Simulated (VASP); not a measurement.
# Sc4Ga12H (P4/mmm) in VASP: single point with PBE

Aim: the single point of Sc4Ga12H with PBE.

Everything below comes from runs of VASP 6.6.1. Logs are shortened: lines on timing, memory, paths and dates and some standing lists are left out, and cuts for length are marked.

**1. The cell of the first run**

Symmetry: P4/mmm, No. 123, tetragonal system. Conventional cell: a = 8.249 Å, b = 8.249 Å, c = 4.125 Å, α = 90.00°, β = 90.00°, γ = 90.00°. Within 3.8 Å of Sc (site symmetry m2m) lie 12 Ga at 2.92 Å and 2 H at 3.57 Å. Within 2.7 Å of Ga (site symmetry m2m) lie 1 H at 2.06 Å. Within 3.8 Å of Ga (site symmetry m2m) lie 8 Ga at 2.92 Å and 4 Sc at 2.92 Å. Ga (site symmetry 4/mmm) has 2 H at 2.06 Å within 2.7 Å. Ga (site symmetry mmm) has 4 Sc at 2.92 Å and 8 Ga at 2.92 Å within 3.8 Å. Ga (site symmetry 4/mmm) has 4 Sc at 2.92 Å and 8 Ga at 2.92 Å within 3.8 Å. H (site symmetry 4/mmm) has 6 Ga at 2.06 Å within 2.7 Å.

**2. Single point, PBE**

The input, INCAR:

```
SYSTEM = Sc4Ga12H
PREC     = Accurate       ! precision mode
ENCUT    = 520            ! plane-wave cutoff, eV
EDIFF    = 1E-6           ! SCF threshold, eV
ISMEAR   = 0              ! smearing method
SIGMA    = 0.1            ! smearing width, eV
LREAL    = Auto         
LASPH    = .True.         ! aspherical terms in the spheres
NELM     = 100            ! most SCF steps
ALGO     = Fast           ! electronic algorithm
ISIF     = 2              ! what is computed and relaxed
LWAVE    = .False.        ! write WAVECAR
LCHARG   = .False.        ! write CHGCAR
GGA      = PE             ! functional
NBANDS   = 114            ! bands
```

The input, KPOINTS:

```
regular mesh
0
Gamma
  2 2 4
  0 0 0
```

The input, POSCAR:

```
Sc4Ga12H
1.0
    8.2494012498      0.0000000000      0.0000000000
    0.0000000000      8.2494012498      0.0000000000
    0.0000000000      0.0000000000      4.1247006249
Sc Ga H
4 12 1
Direct
    0.0000000000      0.0000000000      0.0000000000
    0.0000000000      0.5000000000      0.0000000000
    0.5000000000      0.0000000000      0.0000000000
    0.5000000000      0.5000000000      0.0000000000
    0.5000000000      0.2500000000      0.5000000000
    0.5000000000      0.7500000000      0.5000000000
    0.0000000000      0.2500000000      0.5000000000
    0.0000000000      0.7500000000      0.5000000000
    0.2500000000      0.0000000000      0.5000000000
    0.2500000000      0.5000000000      0.5000000000
    0.7500000000      0.0000000000      0.5000000000
    0.7500000000      0.5000000000      0.5000000000
    0.2500000000      0.2500000000      0.0000000000
    0.2500000000      0.7500000000      0.0000000000
    0.7500000000      0.2500000000      0.0000000000
    0.7500000000      0.7500000000      0.0000000000
    0.2500000000      0.2500000000      0.5000000000
```

Potentials or basis: VASP PAW PBE potentials, release 64 (Sc_sv, Ga_d, H).

Run with:

```console
$ cat potpaw_PBE.64/Sc_sv/POTCAR potpaw_PBE.64/Ga_d/POTCAR potpaw_PBE.64/H/POTCAR > POTCAR
$ mpirun -np 1 vasp_std > vasp.out
```

OUTCAR:

```text
SYSTEM = Sc4Ga12H
   PREC = Accurate
   ENCUT = 520
   EDIFF = 1E-6
   ISMEAR = 0
   LREAL = Auto
   LASPH = .True.
   NELM = 100
   ISIF = 2
   GGA = PE

 ion  position               nearest neighbor table
   1  0.000  0.000  0.000-   7 2.92   8 2.92   9 2.92  11 2.92  13 2.92  14 2.92  15 2.92  16 2.92
                             7 2.92   8 2.92   9 2.92  11 2.92
   2  0.000  0.500  0.000-   7 2.92   8 2.92  10 2.92  12 2.92  13 2.92  14 2.92  15 2.92  16 2.92
                             7 2.92   8 2.92  10 2.92  12 2.92
   3  0.500  0.000  0.000-   5 2.92   6 2.92   9 2.92  11 2.92  13 2.92  14 2.92  15 2.92  16 2.92
                             5 2.92   6 2.92   9 2.92  11 2.92
   4  0.500  0.500  0.000-   5 2.92   6 2.92  10 2.92  12 2.92  13 2.92  14 2.92  15 2.92  16 2.92
                             5 2.92   6 2.92  10 2.92  12 2.92
   5  0.500  0.250  0.500-   3 2.92   4 2.92   9 2.92  10 2.92  11 2.92  12 2.92  13 2.92  15 2.92
                             3 2.92   4 2.92  13 2.92  15 2.92
   6  0.500  0.750  0.500-   3 2.92   4 2.92   9 2.92  10 2.92  11 2.92  12 2.92  14 2.92  16 2.92
                             3 2.92   4 2.92  14 2.92  16 2.92
   7  0.000  0.250  0.500-   1 2.92   2 2.92   9 2.92  10 2.92  11 2.92  12 2.92  13 2.92  15 2.92
                             1 2.92   2 2.92  13 2.92  15 2.92
   8  0.000  0.750  0.500-   1 2.92   2 2.92   9 2.92  10 2.92  11 2.92  12 2.92  14 2.92  16 2.92
                             1 2.92   2 2.92  14 2.92  16 2.92
   9  0.250  0.000  0.500-   1 2.92   3 2.92   5 2.92   6 2.92   7 2.92   8 2.92  13 2.92  14 2.92
                             1 2.92   3 2.92  13 2.92  14 2.92
  10  0.250  0.500  0.500-   2 2.92   4 2.92   5 2.92   6 2.92   7 2.92   8 2.92  13 2.92  14 2.92
                             2 2.92   4 2.92  13 2.92  14 2.92
  11  0.750  0.000  0.500-   1 2.92   3 2.92   5 2.92   6 2.92   7 2.92   8 2.92  15 2.92  16 2.92
                             1 2.92   3 2.92  15 2.92  16 2.92
  12  0.750  0.500  0.500-   2 2.92   4 2.92   5 2.92   6 2.92   7 2.92   8 2.92  15 2.92  16 2.92
                             2 2.92   4 2.92  15 2.92  16 2.92
  13  0.250  0.250  0.000-   1 2.92   2 2.92   3 2.92   4 2.92   5 2.92   7 2.92   9 2.92  10 2.92
                             5 2.92   7 2.92   9 2.92  10 2.92
  14  0.250  0.750  0.000-   1 2.92   2 2.92   3 2.92   4 2.92   6 2.92   8 2.92   9 2.92  10 2.92
                             6 2.92   8 2.92   9 2.92  10 2.92
  15  0.750  0.250  0.000-   1 2.92   2 2.92   3 2.92   4 2.92   5 2.92   7 2.92  11 2.92  12 2.92
                             5 2.92   7 2.92  11 2.92  12 2.92
  16  0.750  0.750  0.000-   1 2.92   2 2.92   3 2.92   4 2.92   6 2.92   8 2.92  11 2.92  12 2.92
                             6 2.92   8 2.92  11 2.92  12 2.92
  17  0.250  0.250  0.500-

  LATTYP: Found a simple tetragonal cell.
 ALAT       =     8.2494012498
 C/A-ratio  =     0.5000000000

  Lattice vectors:

 A1 = (   8.2494012498,   0.0000000000,   0.0000000000)
 A2 = (   0.0000000000,   8.2494012498,   0.0000000000)
 A3 = (   0.0000000000,   0.0000000000,   4.1247006249)

Analysis of symmetry for initial positions (statically):
=====================================================================
 Subroutine PRICEL returns:
 Original cell was already a primitive cell.

 Routine SETGRP: Setting up the symmetry group for a
 simple tetragonal supercell.

 Subroutine GETGRP returns: Found 16 space group operations
 (whereof  4 operations were pure point group operations)
 out of a pool of 16 trial point group operations.

The static configuration has the point symmetry C_2v.
 The point group associated with its full space group is D_4h.

Analysis of symmetry for dynamics (positions and initial velocities):
=====================================================================
 Subroutine PRICEL returns:
 Original cell was already a primitive cell.

 Routine SETGRP: Setting up the symmetry group for a
 simple tetragonal supercell.

 Subroutine GETGRP returns: Found 16 space group operations
 (whereof  4 operations were pure point group operations)
 out of a pool of 16 trial point group operations.

The dynamic configuration has the point symmetry C_2v.
 The point group associated with its full space group is D_4h.

 Subroutine INISYM returns: Found 16 space group operations
 (whereof  4 operations are pure point group operations),
 and found     1 'primitive' translations

----------------------------------------------------------------------------------------

                                     Primitive cell

  volume of cell :     280.6967

  direct lattice vectors                    reciprocal lattice vectors
[... 59 lines left out ...]
     0.000000000  0.000000000  0.060610459     0.000000000  0.000000000  0.250000000

  Length of vectors
     0.060610459  0.060610459  0.060610459

  Shift w.r.t. Gamma in fractional coordinates (k-lattice)
     0.000000000  0.000000000  0.000000000

 Subroutine IBZKPT returns following result:
 ===========================================

 Found      9 irreducible k-points:

 Following reciprocal coordinates:
            Coordinates               Weight
  0.000000  0.000000  0.000000      1.000000
  0.500000  0.000000  0.000000      2.000000
  0.500000  0.500000  0.000000      1.000000
  0.000000  0.000000  0.250000      2.000000
  0.500000  0.000000  0.250000      4.000000
  0.500000  0.500000  0.250000      2.000000
  0.000000  0.000000  0.500000      1.000000
  0.500000  0.000000  0.500000      2.000000
  0.500000  0.500000  0.500000      1.000000
   k-points           NKPTS =      9   k-points in BZ     NKDIM =      9   number of bands    NBANDS=    114
   number of dos      NEDOS =    301   number of ions     NIONS =     17
   total plane-waves  NPLWV = 131072
   dimension x,y,z NGX =    64 NGY =   64 NGZ =   32
   dimension x,y,z NGXF=   128 NGYF=  128 NGZF=   64
   ions per type =               4  12   1
   NGX,Y,Z   is equivalent  to a cutoff of  12.90, 12.90, 12.90 a.u.
   NGXF,Y,Z  is equivalent  to a cutoff of  25.80, 25.80, 25.80 a.u.
 SYSTEM =  Sc4Ga12H
   PREC   = accura    normal or accurate (medium, high low for compatibility)
   ISTART =      0    job   : 0-new  1-cont  2-samecut
   ICHARG =      2    charge: 1-file 2-atom 10-const
   ISPIN  =      1    spin polarized calculation?
   LNONCOLLINEAR =      F non collinear calculations
   LSORBIT =      F    spin-orbit coupling
   LASPH  =      T    aspherical Exc in radial PAW
   ENCUT  =  520.0 eV  38.22 Ry    6.18 a.u.  15.34 15.34  7.67*2*pi/ulx,y,z
   NELM   =    100;   NELMIN=  2; NELMDL= -5     # of ELM steps
   EDIFF  = 0.1E-05   stopping-criterion for ELM
   LREAL  =      T    real-space projection
   EDIFFG = 0.1E-04   stopping-criterion for IOM
   NSW    =      0    number of steps for IOM
   IBRION =     -1    ionic relax: 0-MD 1-quasi-New 2-CG
   NFREE  =      0    steps in history (QN), initial steepest desc. (CG)
   ISIF   =      2    stress and relaxation
   ISYM   =      2    0-nonsym 1-usesym 2-fastsym
   POTIM  = 0.5000    time-step for ionic-motion
   TEBEG  =    0.0;   TEEND  =   0.0 temperature during run
   PSTRESS=    0.0 pullay stress
   NELECT =     201.0000    total number of electrons
   NUPDOWN=      -1.0000    fix difference up-down
   EMIN   =  10.00;   EMAX   =-10.00  energy-range for DOS
   EFERMI =   0.00;   METHOD = LEGACY
   ISMEAR =     0;   SIGMA  =   0.10  broadening in eV -4-tet -1-fermi 0-gaus
   EFERMI_NEDOS =   21; number of points for ismear=-14 and -15
   IALGO  =     68    algorithm
   IMIX   =      4    mixing-type and parameters
     AMIX     =   0.40;   BMIX     =  1.00
     AMIX_MAG =   1.60;   BMIX_MAG =  1.00
  volume/ion in A,a.u.               =      16.51       111.43
  Fermi-wavevector in a.u.,A,eV,Ry     =   1.464629  2.767748 29.186393  2.145139
  Thomas-Fermi vector in A             =   2.580583
   LORBIT       =      0    0 simple, 1 ext, 2 COOP (PROOUT), +10 PAW based schemes
   GGA     = PE    functional components
   LHFCALC =     F    Hartree Fock is set to
   AEXX    =    0.0000 exact exchange contribution
   IVDW    =     0    specifies the selected vdW correction
   LEPSILON=     F    determine dielectric tensor
   LRPA    =     F    only Hartree local field effects (RPA)
 non-spin polarized calculation
 RMM-DIIS sequential band-by-band and
 Gauss-broadening in eV      SIGMA  =   0.10
  energy-cutoff  :      520.00
  volume of cell :      280.70
 maximum number of plane-waves:      7640
 NGX is ok and might be reduce to    64
   NGX = 31   NGY = 31   NGZ = 15

 number of electron     200.9999902 magnetization

 Free energy of the ion-electron system (eV)
  ---------------------------------------------------
  ext. energy  EPLUGINS =         0.00000000
  ---------------------------------------------------
  free energy    TOTEN  =       -70.14991144 eV

  energy without entropy =      -70.10034215  energy(sigma->0) =      -70.12512680

 E-fermi :   6.3371     XC(G=0): -11.4234

 val. band max:        6.2195850838   @ k =   0.5000   0.0000   0.0000
 cond. band min:       6.3687091831   @ k =   0.0000   0.0000   0.2500
 fundamental gap:      0.1491240993
 Fermi energy:         6.3371020958

 k-point     1 :       0.0000    0.0000    0.0000
  band No.  band energies     occupation
      1     -43.1852      2.00000
      2     -43.1842      2.00000
      3     -43.1842      2.00000
      4     -43.1832      2.00000
      5     -21.8897      2.00000
      6     -21.8787      2.00000
[... 1024 lines left out ...]
    111       8.8315      0.00000
    112       8.9002      0.00000
 [bands above 112 left out]

------------------------ aborting loop because EDIFF is reached ----------------------------------------

  FORCE on cell =-STRESS in cart. coord.  units (eV):
  Direction    XX          YY          ZZ          XY          YZ          ZX
  --------------------------------------------------------------------------------------
  -------------------------------------------------------------------------------------
  Total        3.7476473      3.7476473      4.2380422      0.0000000      0.0000000      0.0000000
  in kB       21.3910452     21.3910452     24.1901505      0.0000000      0.0000000      0.0000000
  external PRESSURE =      22.3240803 kB  Pullay stress =       0.0000000 kB

 VOLUME and BASIS-vectors are now :
 -----------------------------------------------------------------------------
  energy-cutoff  :      520.00
  volume of cell :      280.70
      direct lattice vectors                 reciprocal lattice vectors
     8.249401250  0.000000000  0.000000000     0.121220919  0.000000000  0.000000000
     0.000000000  8.249401250  0.000000000     0.000000000  0.121220919  0.000000000
     0.000000000  0.000000000  4.124700625     0.000000000  0.000000000  0.242441838

 POSITION                                       TOTAL-FORCE (eV/Angst)
 -----------------------------------------------------------------------------------
      0.00000      0.00000      0.00000        -0.136254     -0.136254     -0.000000
      0.00000      4.12470      0.00000        -0.136254      0.136254     -0.000000
      4.12470      0.00000      0.00000         0.136254     -0.136254      0.000000
      4.12470      4.12470      0.00000         0.136254      0.136254      0.000000
      4.12470      2.06235      2.06235         0.116259     -0.000000     -0.000000
      4.12470      6.18705      2.06235         0.053838     -0.000000      0.000000
[... 9 lines left out ...]
      6.18705      6.18705      0.00000        -0.000000      0.000000      0.000000
      2.06235      2.06235      2.06235        -0.000000      0.000000      0.000000
 -----------------------------------------------------------------------------------
    total drift:                                0.000000      0.000000      0.000000

  FREE ENERGIE OF THE ION-ELECTRON SYSTEM (eV)
  ---------------------------------------------------
  free  energy   TOTEN  =       -70.1499114388 eV

  energy  without entropy=      -70.1003421527  energy(sigma->0) =      -70.12512680
```

Wall time 9.2 min (1 thread of Intel Xeon Platinum 8488C (Sapphire Rapids), shared host); peak memory 0.46 GiB.

Results:

```
Free energy            : -70.1499 eV
Pressure               : 2.2 GPa
Largest force          : 0.193 eV/Å
Band gap on the k mesh : zero (an odd number of electrons rules out a gap without spin polarisation)
```

Forces on the atoms (eV/Å):
```
Sc  -0.136 -0.136  0.000
Sc  -0.136  0.136  0.000
Sc   0.136 -0.136  0.000
Sc   0.136  0.136  0.000
Ga   0.116  0.000  0.000
Ga   0.054  0.000  0.000
Ga  -0.116  0.000  0.000
Ga  -0.054  0.000  0.000
Ga   0.000 -0.116  0.000
Ga   0.000  0.116  0.000
Ga   0.000 -0.054  0.000
Ga   0.000  0.054  0.000
Ga   0.000  0.000  0.000
Ga   0.000  0.000  0.000
Ga   0.000  0.000  0.000
Ga   0.000  0.000  0.000
H    0.000  0.000  0.000
```

Levels at points of the mesh, in eV from the Fermi level:
```
           k point  band 98  band 99  band 100  band 101  band 102  band 103  band 104  band 105
(0.00, 0.00, 0.00)    -1.21    -1.21     -0.48     -0.48      1.37      1.39      1.39      1.40
(0.50, 0.00, 0.00)    -0.12     0.04      0.05      0.25      0.89      0.97      0.98      1.06
(0.50, 0.50, 0.00)    -0.47    -0.44     -0.44      0.34      0.34      0.34      0.35      1.00
(0.00, 0.00, 0.50)    -0.49    -0.48     -0.48     -0.48     -0.48      1.30      1.39      1.40
(0.50, 0.00, 0.50)    -1.86    -1.26     -1.20      0.04      0.05      0.18      0.88      0.98
(0.50, 0.50, 0.50)    -2.01    -2.01     -2.01     -0.88      0.07      0.07      0.09      2.08
```

Caveat: the k points lie up to 0.38 Å⁻¹ apart, too coarse for converged energies and pressures of a metal.

The gap in the log of VASP goes by the Fermi energy; the results here count the filled bands.